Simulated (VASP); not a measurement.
Write the native input for VASP 6.6.1 that does the following.

```yaml
Task: single point
Functional: LDA
Potentials_or_basis: VASP PAW LDA potentials, release 64 (Si)
Cutoff: 520 eV
k_mesh: 11 × 11 × 11
Occupations: fermi-dirac, width 0.05 eV
Spin: no spin polarisation
Dipole_correction: no
Further_INCAR_settings: ALGO = Normal; EDIFF = 1e-07; NBANDS = 11
```

The structure of Si lies in POSCAR:

```
Si
1.0
   -2.3713723045      2.3713723045      1.3292653899
    2.3713723045     -2.3713723045      1.3292653899
    2.3713723045      2.3713723045     -1.3292653899
Si
2
Direct
    0.5000000000      0.5000000000      0.0000000000
    0.2500000000      0.7500000000      0.5000000000
```

These files were run (other wordings do the same):

INCAR

```
PREC = Accurate
ENCUT = 520
EDIFF = 1E-7
ISMEAR = -1
SIGMA = 0.05
LREAL = F
LASPH = T
NELM = 80
ALGO = Normal
ISIF = 2
LWAVE = F
LCHARG = T
GGA = CA
LELF = T
LVHAR = T
NBANDS = 11
```

KPOINTS

```
Automatic mesh
0
Gamma
  11 11 11
```

Potentials or basis: VASP PAW LDA potentials, release 64 (Si).

Run with:

```console
$ cat potpaw_LDA.64/Si/POTCAR > POTCAR
$ mpirun -np 1 vasp_std > vasp.out
```

It gave:

```json
{"Pressure": "-0.8 GPa", "Band gap on the k mesh": "zero (band 4 reaches 11.71 eV, above the bottom of band 5 at 5.73 eV)"}
```

Run time: 20 s on 1 thread of Intel(R) Xeon(R) 6975P-C (Granite Rapids) (shared host), peak memory 0.15 GiB.
